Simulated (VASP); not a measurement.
# HoTe (Fm-3m) in VASP: reference runs

Reference runs on HoTe: the cell as given and a disturbed copy.

All numbers are computed with VASP 6.6.1; they aren't measurements. Logs are shortened: lines on timing, memory, paths and dates and some standing lists are left out, and cuts for length are marked.

### 1 The structure

The structure is cubic, space group Fm-3m (No. 225). Conventional cell: a = 6.090 Å, b = 6.090 Å, c = 6.090 Å, α = 90.00°, β = 90.00°, γ = 90.00°. Around Ho (site symmetry m-3m) lie 6 Te at 3.04 Å. Te (site symmetry m-3m) is surrounded by 6 Ho at 3.04 Å.

### 2 Single point, PBE, collinear spin, ferromagnetic start

Contents of INCAR:

```
PREC = Accurate
ENCUT = 520
EDIFF = 1E-7
ISMEAR = -1
SIGMA = 0.05
LREAL = F
LASPH = T
NELM = 120
ALGO = Normal
ISIF = 2
LWAVE = F
LCHARG = F
ISPIN = 2
MAGMOM = 4 0
LORBIT = 11
LMAXMIX = 6
GGA = PE
NBANDS = 24
```

Contents of KPOINTS:

```
Automatic mesh
0
Gamma
  8 8 8
```

Contents of POSCAR:

```
HoTe
1.0
    0.0000000000      3.0450000000      3.0450000000
    3.0450000000      0.0000000000      3.0450000000
    3.0450000000      3.0450000000      0.0000000000
Ho Te
1 1
Direct
    0.0000000000      0.0000000000      0.0000000000
    0.5000000000      0.5000000000      0.5000000000
```

Potentials or basis: VASP PAW PBE potentials, release 64 (Ho, Te).

On the command line:

```console
$ cat potpaw_PBE.64/Ho/POTCAR potpaw_PBE.64/Te/POTCAR > POTCAR
$ mpirun -np 1 vasp_std > vasp.out
```

OUTCAR:

```text
PREC = Accurate
   ENCUT = 520
   EDIFF = 1E-7
   ISMEAR = -1
   LREAL = F
   LASPH = T
   NELM = 120
   ISIF = 2
   ISPIN = 2
   LORBIT = 11
   GGA = PE

 ion  position               nearest neighbor table
   1  0.000  0.000  0.000-   2 3.04   2 3.04   2 3.04   2 3.04   2 3.04   2 3.04
   2  0.500  0.500  0.500-   1 3.04   1 3.04   1 3.04   1 3.04   1 3.04   1 3.04

  LATTYP: Found a face centered cubic cell.
 ALAT       =     6.0900000000

  Lattice vectors:

 A1 = (   0.0000000000,   3.0450000000,   3.0450000000)
 A2 = (   3.0450000000,   0.0000000000,   3.0450000000)
 A3 = (   3.0450000000,   3.0450000000,   0.0000000000)

Analysis of symmetry for initial positions (statically):
=====================================================================
 Subroutine PRICEL returns:
 Original cell was already a primitive cell.

 Routine SETGRP: Setting up the symmetry group for a
 face centered cubic supercell.

 Subroutine GETGRP returns: Found 48 space group operations
 (whereof 48 operations were pure point group operations)
 out of a pool of 48 trial point group operations.

The static configuration has the point symmetry O_h .

Analysis of symmetry for dynamics (positions and initial velocities):
=====================================================================
 Subroutine PRICEL returns:
 Original cell was already a primitive cell.

 Routine SETGRP: Setting up the symmetry group for a
 face centered cubic supercell.

 Subroutine GETGRP returns: Found 48 space group operations
 (whereof 48 operations were pure point group operations)
 out of a pool of 48 trial point group operations.

The dynamic configuration has the point symmetry O_h .

Analysis of structural, dynamic, and magnetic symmetry:
=====================================================================
 Subroutine PRICEL returns:
 Original cell was already a primitive cell.

 Routine SETGRP: Setting up the symmetry group for a
 face centered cubic supercell.

 Subroutine GETGRP returns: Found 48 space group operations
 (whereof 48 operations were pure point group operations)
 out of a pool of 48 trial point group operations.

The overall configuration has the point symmetry O_h .

 Subroutine INISYM returns: Found 48 space group operations
 (whereof 48 operations are pure point group operations),
 and found     1 'primitive' translations

----------------------------------------------------------------------------------------

                                     Primitive cell

  volume of cell :      56.4666

  direct lattice vectors                    reciprocal lattice vectors
     0.000000000  3.045000000  3.045000000    -0.164203612  0.164203612  0.164203612
     3.045000000  0.000000000  3.045000000     0.164203612 -0.164203612  0.164203612
     3.045000000  3.045000000  0.000000000     0.164203612  0.164203612 -0.164203612

  length of vectors
     4.306280297  4.306280297  4.306280297     0.284409000  0.284409000  0.284409000

  position of ions in fractional coordinates (direct lattice)
     0.000000000  0.000000000  0.000000000
     0.500000000  0.500000000  0.500000000

  ion indices of the primitive-cell ions
   primitive index   ion index
                 1           1
                 2           2

----------------------------------------------------------------------------------------

 KPOINTS: Automatic mesh

Automatic generation of k-mesh.
 Grid dimensions read from file:
 generate k-points for:    8    8    8

 Generating k-lattice:

  Cartesian coordinates                     Fractional coordinates (reciprocal lattice)
    -0.020525452  0.020525452  0.020525452     0.125000000  0.000000000  0.000000000
     0.020525452 -0.020525452  0.020525452     0.000000000  0.125000000  0.000000000
     0.020525452  0.020525452 -0.020525452     0.000000000  0.000000000  0.125000000

  Length of vectors
     0.035551125  0.035551125  0.035551125

  Shift w.r.t. Gamma in fractional coordinates (k-lattice)
     0.000000000  0.000000000  0.000000000

 Subroutine IBZKPT returns following result:
 ===========================================

 Found     29 irreducible k-points:

 Following reciprocal coordinates:
            Coordinates               Weight
  0.000000  0.000000  0.000000      1.000000
  0.125000  0.000000  0.000000      8.000000
  0.250000  0.000000  0.000000      8.000000
  0.375000  0.000000  0.000000      8.000000
  0.500000  0.000000  0.000000      4.000000
  0.125000  0.125000  0.000000      6.000000
[... 16 lines left out ...]
  0.500000  0.250000  0.125000     48.000000
 -0.375000  0.250000  0.125000     24.000000
 [... further k-points ...]
   k-points           NKPTS =     29   k-points in BZ     NKDIM =     29   number of bands    NBANDS=     24
   number of dos      NEDOS =    301   number of ions     NIONS =      2
   total plane-waves  NPLWV =  32768
   dimension x,y,z NGX =    32 NGY =   32 NGZ =   32
   dimension x,y,z NGXF=    64 NGYF=   64 NGZF=   64
   ions per type =               1   1
   NGX,Y,Z   is equivalent  to a cutoff of  12.35, 12.35, 12.35 a.u.
   NGXF,Y,Z  is equivalent  to a cutoff of  24.71, 24.71, 24.71 a.u.
 SYSTEM =  unknown system
   PREC   = accura    normal or accurate (medium, high low for compatibility)
   ISTART =      0    job   : 0-new  1-cont  2-samecut
   ICHARG =      2    charge: 1-file 2-atom 10-const
   ISPIN  =      2    spin polarized calculation?
   LNONCOLLINEAR =      F non collinear calculations
   LSORBIT =      F    spin-orbit coupling
   LASPH  =      T    aspherical Exc in radial PAW
   ENCUT  =  520.0 eV  38.22 Ry    6.18 a.u.   8.01  8.01  8.01*2*pi/ulx,y,z
   NELM   =    120;   NELMIN=  2; NELMDL= -5     # of ELM steps
   EDIFF  = 0.1E-06   stopping-criterion for ELM
   LREAL  =      F    real-space projection
   EDIFFG = 0.1E-05   stopping-criterion for IOM
   NSW    =      0    number of steps for IOM
   IBRION =     -1    ionic relax: 0-MD 1-quasi-New 2-CG
   NFREE  =      0    steps in history (QN), initial steepest desc. (CG)
   ISIF   =      2    stress and relaxation
   ISYM   =      2    0-nonsym 1-usesym 2-fastsym
   POTIM  = 0.5000    time-step for ionic-motion
   TEBEG  =    0.0;   TEEND  =   0.0 temperature during run
   PSTRESS=    0.0 pullay stress
   NELECT =      27.0000    total number of electrons
   NUPDOWN=      -1.0000    fix difference up-down
   EMIN   =  10.00;   EMAX   =-10.00  energy-range for DOS
   EFERMI =   0.00;   METHOD = LEGACY
   ISMEAR =    -1;   SIGMA  =   0.05  broadening in eV -4-tet -1-fermi 0-gaus
   EFERMI_NEDOS =   21; number of points for ismear=-14 and -15
   IALGO  =     38    algorithm
   IMIX   =      4    mixing-type and parameters
     AMIX     =   0.40;   BMIX     =  1.00
     AMIX_MAG =   1.60;   BMIX_MAG =  1.00
  volume/ion in A,a.u.               =      28.23       190.53
  Fermi-wavevector in a.u.,A,eV,Ry     =   1.280164  2.419158 22.297482  1.638819
  Thomas-Fermi vector in A             =   2.412607
   LORBIT       =     11    0 simple, 1 ext, 2 COOP (PROOUT), +10 PAW based schemes
   GGA     = PE    functional components
   LHFCALC =     F    Hartree Fock is set to
   AEXX    =    0.0000 exact exchange contribution
   IVDW    =     0    specifies the selected vdW correction
   LEPSILON=     F    determine dielectric tensor
   LRPA    =     F    only Hartree local field effects (RPA)
 spin polarized calculation
  energy-cutoff  :      520.00
  volume of cell :       56.47
 maximum number of plane-waves:      1540
   NGX = 17   NGY = 17   NGZ = 17

 number of electron      27.0000008 magnetization       3.3687081

 Free energy of the ion-electron system (eV)
  ---------------------------------------------------
  ext. energy  EPLUGINS =         0.00000000
  ---------------------------------------------------
  free energy    TOTEN  =       -12.61187395 eV

  energy without entropy =      -12.55653624  energy(sigma->0) =      -12.58420510

 E-fermi :   6.2871     XC(G=0): -10.1748

 val. band max:        6.2813138155   @ k =  -0.3750   0.1250   0.0000
 cond. band min:       6.3048792001   @ k =  -0.3750   0.2500   0.1250
 fundamental gap:      0.0235653846
 Fermi energy:         6.2870924212

 spin component 1

 k-point     1 :       0.0000    0.0000    0.0000
  band No.  band energies     occupation
      1     -42.3321      1.00000
      2     -17.3801      1.00000
      3     -17.3801      1.00000
      4     -17.3801      1.00000
      5      -6.7190      1.00000
      6       2.8038      1.00000
[... 16 lines left out ...]
     23      17.6352      0.00000
     24      17.6352      0.00000

 k-point     2 :       0.1250    0.0000    0.0000
  band No.  band energies     occupation
      1     -42.3315      1.00000
      2     -17.4025      1.00000
      3     -17.3810      1.00000
      4     -17.3810      1.00000
      5      -6.5702      1.00000
      6       2.6350      1.00000
[... 16 lines left out ...]
     23      15.6368      0.00000
     24      16.4488      0.00000

 k-point     3 :       0.2500    0.0000    0.0000
  band No.  band energies     occupation
      1     -42.3302      1.00000
      2     -17.4556      1.00000
      3     -17.3832      1.00000
      4     -17.3832      1.00000
      5      -6.1779      1.00000
      6       1.7105      1.00000
[... 16 lines left out ...]
     23      14.6835      0.00000
     24      14.6877      0.00000
[... 514 lines left out ...]
 k-point    23 :       0.5000    0.2500    0.1250
  band No.  band energies     occupation
      1     -42.3281      1.00000
      2     -17.4895      1.00000
      3     -17.4209      1.00000
      4     -17.3950      1.00000
      5      -5.6979      1.00000
      6       0.9241      1.00000
[... 16 lines left out ...]
     23      13.6352      0.00000
     24      15.2018      0.00000

 k-point    24 :      -0.3750    0.2500    0.1250
  band No.  band energies     occupation
      1     -42.3277      1.00000
      2     -17.5017      1.00000
      3     -17.4223      1.00000
      4     -17.3994      1.00000
      5      -5.5713      1.00000
      6       0.7515      1.00000
[... 16 lines left out ...]
     23      13.7881      0.00000
     24      14.1109      0.00000

 [... further k-points ...]

 spin component 2

 k-point     1 :       0.0000    0.0000    0.0000
  band No.  band energies     occupation
      1     -40.8096      1.00000
      2     -16.3173      1.00000
      3     -16.3172      1.00000
      4     -16.3172      1.00000
      5      -6.7168      1.00000
      6       4.1697      1.00000
[... 16 lines left out ...]
     23      17.8392      0.00000
     24      17.8392      0.00000

 k-point     2 :       0.1250    0.0000    0.0000
  band No.  band energies     occupation
      1     -40.8090      1.00000
      2     -16.3449      1.00000
      3     -16.3183      1.00000
      4     -16.3183      1.00000
      5      -6.5625      1.00000
      6       3.2941      1.00000
[... 16 lines left out ...]
     23      15.8553      0.00000
     24      16.6886      0.00000

 k-point     3 :       0.2500    0.0000    0.0000
  band No.  band energies     occupation
      1     -40.8074      1.00000
      2     -16.4100      1.00000
      3     -16.3208      1.00000
      4     -16.3208      1.00000
      5      -6.1572      1.00000
      6       1.8241      1.00000
[... 16 lines left out ...]
     23      14.9112      0.00000
     24      14.9196      0.00000
[... 514 lines left out ...]
 k-point    23 :       0.5000    0.2500    0.1250
  band No.  band energies     occupation
      1     -40.8049      1.00000
      2     -16.4507      1.00000
      3     -16.3658      1.00000
      4     -16.3348      1.00000
      5      -5.6737      1.00000
      6       0.9634      1.00000
[... 16 lines left out ...]
     23      13.8184      0.00000
     24      15.3892      0.00000

 k-point    24 :      -0.3750    0.2500    0.1250
  band No.  band energies     occupation
      1     -40.8043      1.00000
      2     -16.4653      1.00000
      3     -16.3674      1.00000
      4     -16.3401      1.00000
      5      -5.5461      1.00000
      6       0.7866      1.00000
[... 16 lines left out ...]
     23      14.0579      0.00000
     24      14.2806      0.00000

 [... further k-points ...]

------------------------ aborting loop because EDIFF is reached ----------------------------------------

  FORCE on cell =-STRESS in cart. coord.  units (eV):
  Direction    XX          YY          ZZ          XY          YZ          ZX
  --------------------------------------------------------------------------------------
  -------------------------------------------------------------------------------------
  Total        1.6977668      1.6977668      1.6977668      0.0000000      0.0000000      0.0000000
  in kB       48.1722287     48.1722287     48.1722287      0.0000000      0.0000000      0.0000000
  external PRESSURE =      48.1722287 kB  Pullay stress =       0.0000000 kB

 VOLUME and BASIS-vectors are now :
 -----------------------------------------------------------------------------
  energy-cutoff  :      520.00
  volume of cell :       56.47
      direct lattice vectors                 reciprocal lattice vectors
     0.000000000  3.045000000  3.045000000    -0.164203612  0.164203612  0.164203612
     3.045000000  0.000000000  3.045000000     0.164203612 -0.164203612  0.164203612
     3.045000000  3.045000000  0.000000000     0.164203612  0.164203612 -0.164203612

 POSITION                                       TOTAL-FORCE (eV/Angst)
 -----------------------------------------------------------------------------------
      0.00000      0.00000      0.00000         0.000000      0.000000      0.000000
      3.04500      3.04500      3.04500        -0.000000     -0.000000     -0.000000
 -----------------------------------------------------------------------------------
    total drift:                                0.000000     -0.000000     -0.000000

  FREE ENERGIE OF THE ION-ELECTRON SYSTEM (eV)
  ---------------------------------------------------
  free  energy   TOTEN  =       -12.6118739518 eV

  energy  without entropy=      -12.5565362448  energy(sigma->0) =      -12.58420510

 total charge

# of ion       s       p       d       f       tot
--------------------------------------------------
    1        2.046   5.744   0.415  10.396  18.602
    2        1.336   2.179   0.035   0.000   3.549
--------------------------------------------------
tot          3.382   7.923   0.450  10.396  22.151

 magnetization (x)

# of ion       s       p       d       f       tot
--------------------------------------------------
    1        0.001  -0.028   0.006   3.395   3.373
    2       -0.001  -0.006  -0.004   0.000  -0.011
--------------------------------------------------
tot         -0.000  -0.034   0.002   3.395   3.362
```

Wall time 90 s (1 thread of Intel Xeon Platinum 8559C (Emerald Rapids), shared host); peak memory 0.24 GiB.

Results:

```
Free energy                                           : -12.6119 eV
Pressure                                              : 4.8 GPa
Band gap on the k mesh                                : none (metal or under the smearing width)
Net moment                                            : 3.37 μB per cell
Site moments                                          : Ho +3.37; Te -0.01 μB
Valence electrons inside the program's atomic spheres : Ho 18.60; Te 3.55
```

Caveat: the magnetic or orbital state may not be the lowest; spin-orbit coupling is left out, which moves the levels of the heavy elements; without U or exact exchange the f levels are misplaced, which can shift volumes.

[end of part 1 of 2]
